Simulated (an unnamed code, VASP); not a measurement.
# CaF2 (Fluorite) in two plane-wave programs, part 2 of 2

One calculation is typed for both programs; each brings its own data sets and cutoff. How far apart do they land?

VASP 6.6.1 and the unnamed code.

So far. Step 4 (Comparison): The walks stopped with -0.01 GPa left in the unnamed code and 0.02 GPa in VASP; each walk ends within a tolerance, so the volume difference is uncertain by about these residues over the bulk modulus, most in soft cells.

## (5) VASP: zone-centre phonons, PBEsol

Level of this step: PBEsol; plane waves and PAW (Ca_sv, F) (VASP).

Second derivatives magnify differences that forces hide, and they need a tight electronic threshold. The cell compared in this pair holds 39.97 Å³, against 40.74 Å³ for the pair before.

INCAR

```
SYSTEM = CaF2
PREC = Accurate
ENCUT = 520
EDIFF = 1E-08
NELM = 100
ISMEAR = 0
SIGMA = 0.03
LREAL = .FALSE.
ALGO = Normal
GGA = PS
NBANDS = 18
LORBIT = 11
LWAVE = .FALSE.
LCHARG = .FALSE.
KPAR = 4
IBRION = 8
LEPSILON = .TRUE.
ISIF = 2
```

POSCAR

```
CaF2
1.0
    0.0000000000      2.7137010984      2.7137010984
    2.7137010984      0.0000000000      2.7137010984
    2.7137010984      2.7137010984      0.0000000000
Ca F
1 2
Direct
    0.0000000000      0.0000000000      0.0000000000
    0.7500000000      0.7500000000      0.7500000000
    0.2500000000      0.2500000000      0.2500000000
```

KPOINTS

```
Automatic mesh
0
Gamma
10 10 10
0 0 0
```

Potentials, in the order of the species: Ca_sv and F (PBE family, release 64).

The run is started by

```console
> mpirun -np 4 vasp_std
```

Numbers of over 12 decimals in the logs are rounded to 6 here.

Output:

```text
[banner, memory and clock lines left out]
running    4 mpi-ranks, on    1 nodes
[...]
[... a notice as in an earlier step ...]

 LDA part: xc-table for (Slater+PW92), standard interpolation
 POSCAR, INCAR and KPOINTS ok, starting setup
[...]
entering main loop
       N       E                     dE             d eps       ncg     rms          rms(c)
DAV:   1     0.214012650806E+03    0.21401E+03   -0.13710E+04  1692   0.135E+03
DAV:   2    -0.818627845526E+01   -0.22220E+03   -0.21663E+03  2096   0.359E+02
DAV:   3    -0.185899691839E+02   -0.10404E+02   -0.10373E+02  1848   0.836E+01
DAV:   4    -0.189810110654E+02   -0.39104E+00   -0.39070E+00  2810   0.126E+01
[...]
DAV:  13    -0.179002967385E+02    0.29370E-06   -0.32981E-06  2216   0.139E-02    0.310E-03
DAV:  14    -0.179002964360E+02    0.30243E-06   -0.67119E-07  2006   0.745E-03    0.344E-04
DAV:  15    -0.179002964416E+02   -0.55247E-08   -0.28452E-08  2014   0.156E-03
   1 F= -.17900296E+02 E0= -.17900296E+02  d E =-.594238E-11
[...]
RMM:  27    -0.410259338707E+00   -0.34733E-08    0.47502E-08  7417   0.868E-05    0.302E-06
 first order change of Fermi-energy   0.29659E-04
 force on displaced ion       1 direction 1 :  -4.622   0.000   0.000
 Born effective charge ion    1 direction 1 :   2.370   0.000   0.000
 Linear response progress:
  Degree of freedom:   2/  2
       N       E                     dE             d eps       ncg     rms          rms(c)
RMM:   1    -0.541279524450E+00   -0.54128E+00    0.52144E-01 12098   0.447E+00
RMM:   2    -0.529836943717E+00    0.11443E-01   -0.16158E-02 10267   0.947E-01    0.834E-02
RMM:   3    -0.531207290166E+00   -0.13703E-02   -0.13780E-03 12559   0.202E-01    0.457E-02
RMM:   4    -0.532977218803E+00   -0.17699E-02   -0.58970E-04 12216   0.130E-01    0.113E-02
[...]
RMM:  14    -0.533086950185E+00   -0.29759E-07   -0.36744E-08 16376   0.502E-05    0.533E-06
RMM:  15    -0.533086990397E+00   -0.40212E-07   -0.65716E-10 15822   0.259E-05    0.157E-06
RMM:  16    -0.533086989746E+00    0.65097E-09    0.13878E-08 16040   0.138E-05    0.138E-06
 first order change of Fermi-energy   0.46973E-04
 force on displaced ion       2 direction 1 :  -4.705  -0.000  -0.000
 Born effective charge ion    2 direction 1 :  -1.186   0.000   0.000
 Born effective charges drift removed
 Linear response finished
```

From OUTCAR (step 5):

```text
  Total       -0.0098216     -0.0098216     -0.0098216      0.0000000      0.0000000      0.0000000
  in kB       -0.3937108     -0.3937108     -0.3937108      0.0000000      0.0000000      0.0000000
  external PRESSURE =      -0.3937108 kB  Pullay stress =       0.0000000 kB

 POSITION                                       TOTAL-FORCE (eV/Angst)
 -----------------------------------------------------------------------------------
      0.00000      0.00000      0.00000         0.000000      0.000000      0.000000
      4.07055      4.07055      4.07055         0.000000     -0.000000     -0.000000
      1.35685      1.35685      1.35685        -0.000000     -0.000000      0.000000
 -----------------------------------------------------------------------------------
    total drift:                                0.000000     -0.000000      0.000000

 MACROSCOPIC STATIC DIELECTRIC TENSOR (including local field effects in DFT)
 ------------------------------------------------------
           2.311799    -0.000000    -0.000000
          -0.000000     2.311799    -0.000000
           0.000000     0.000000     2.311799
 ------------------------------------------------------

 MACROSCOPIC STATIC DIELECTRIC TENSOR IONIC CONTRIBUTION
 ------------------------------------------------------
           5.517389     0.000000    -0.000000
           0.000000     5.517389    -0.000000
          -0.000000    -0.000000     5.517389
 ------------------------------------------------------

[... 1 part as in an earlier step ...]

[... 1 further part left out ...]
```

## (6) the unnamed code: zone-centre phonons, PBEsol

The same cell, functional and mesh now go to the unnamed code, which takes its cutoff from its data sets.

input.yaml

```yaml
crystal:
  lattice:
    - [0.0, 2.7137010984, 2.7137010984]
    - [2.7137010984, 0.0, 2.7137010984]
    - [2.7137010984, 2.7137010984, 0.0]
  atoms:
    - { symbol: Ca, position: [0.0, 0.0, 0.0] }
    - { symbol: F, position: [0.75, 0.75, 0.75] }
    - { symbol: F, position: [0.25, 0.25, 0.25] }
hamiltonian:
  xc: pbesol
  pseudopotentials: { kind: paw }
kpoints:
  mp_grid: { grid: [10, 10, 10] }
scf:
  occupations: { method: fixed }
phonons:
  method: dfpt
  qpoints: [[0, 0, 0]]
  dielectric: true
  rigid_motions: translations
```

The run is started by

```console
> dft run input.yaml --threads 4 --pin off --max-ram 9216MiB --backend cpu --events-out ev --progress --plain --runs-dir out
```

Output:

```text
[...]
Crystal: 3 atoms, lattice volume = 39.968 Å³
Basis set: ecut = 420 eV, 749 PW (Γ), exchange–correlation on 54×54×54 points (8 copies of the dense FFT grid, shifted against one another)
Bands: 16, of which v1, the nominal top of the filled ones, is band 12 counted from 1 (11 counted from 0)
Symmetry: 48 space group operations
k-points: 171 of 1000 (irreducible under 4 space group operations, time reversal used)
[...]
ω (cm⁻¹)  modes    IR ((D/Å)²/amu)
        246.37      2            13.3365
        316.90      3             0.0000
        462.58      1             6.6682
--- Phonons (arbitrary-q DFPT): 1 explicit q-point ---
  q = [0, 0, 0] (of the zone-centre solve; hermiticity 4.64e-7, symmetrization 6.76e-9): -0.00 -0.00 0.00 246.37 246.37 246.37 316.90 316.90 316.90
  sum rule: each row above includes the acoustic sum rule's correction from the zone centre's row sums; it moved no ω² by more than (1.23 cm⁻¹)²
[key lines of the parts left out:]
SCF converged after 7 iterations
Free energy (F): -3400.887143 eV
Fermi energy:    3.396123 eV
```

Elapsed: 11 s, on 4 threads of Arm Neoverse V2, shared host; peak memory 0.67 GiB; 42 s of CPU time.

## (7) Differences

Compared:

```
                                     quantity  unnamed  VASP  difference
                                        ε∞ xx    2.32   2.31     +0.42 %
                                        ε∞ yy    2.32   2.31     +0.42 %
                                        ε∞ zz    2.32   2.31     +0.42 %
Born charge of Ca1 (mean of the diagonal) (e)    2.37   2.37        0.00
 Born charge of F2 (mean of the diagonal) (e)   -1.19  -1.19        0.00
                           mode 4 to 6 (cm⁻¹)   246.4  253.5     -2.80 %
                           mode 7 to 9 (cm⁻¹)   316.9  319.1     -0.68 %
```

## (8) Results

```
difference in volume (relaxation of cell and atoms, PBEsol) : -0.37 %
difference in mode 4 to 6 (zone-centre phonons, PBEsol)     : -2.8 %
```

**Reading.** The difference in mode 4 to 6 is -2.8 % (zone-centre phonons, PBEsol), within the 3 % picked in this series as the mark of a large difference. Differences of this kind measure data sets and numerical settings, not the functional's error against experiment.

[Lines on the potential files, build, host, timing and source positions are cut from VASP's logs without a mark.]

[Logs are printed without paths, hosts, clocks, repeated set-up lines and the standing remarks that a program may print on its own settings, such as how far it seeks lower states.]

[Hosts, paths, dates, database ids (printed as entryN), source tags and the programs' standing remarks are cut or masked in the printed files.]
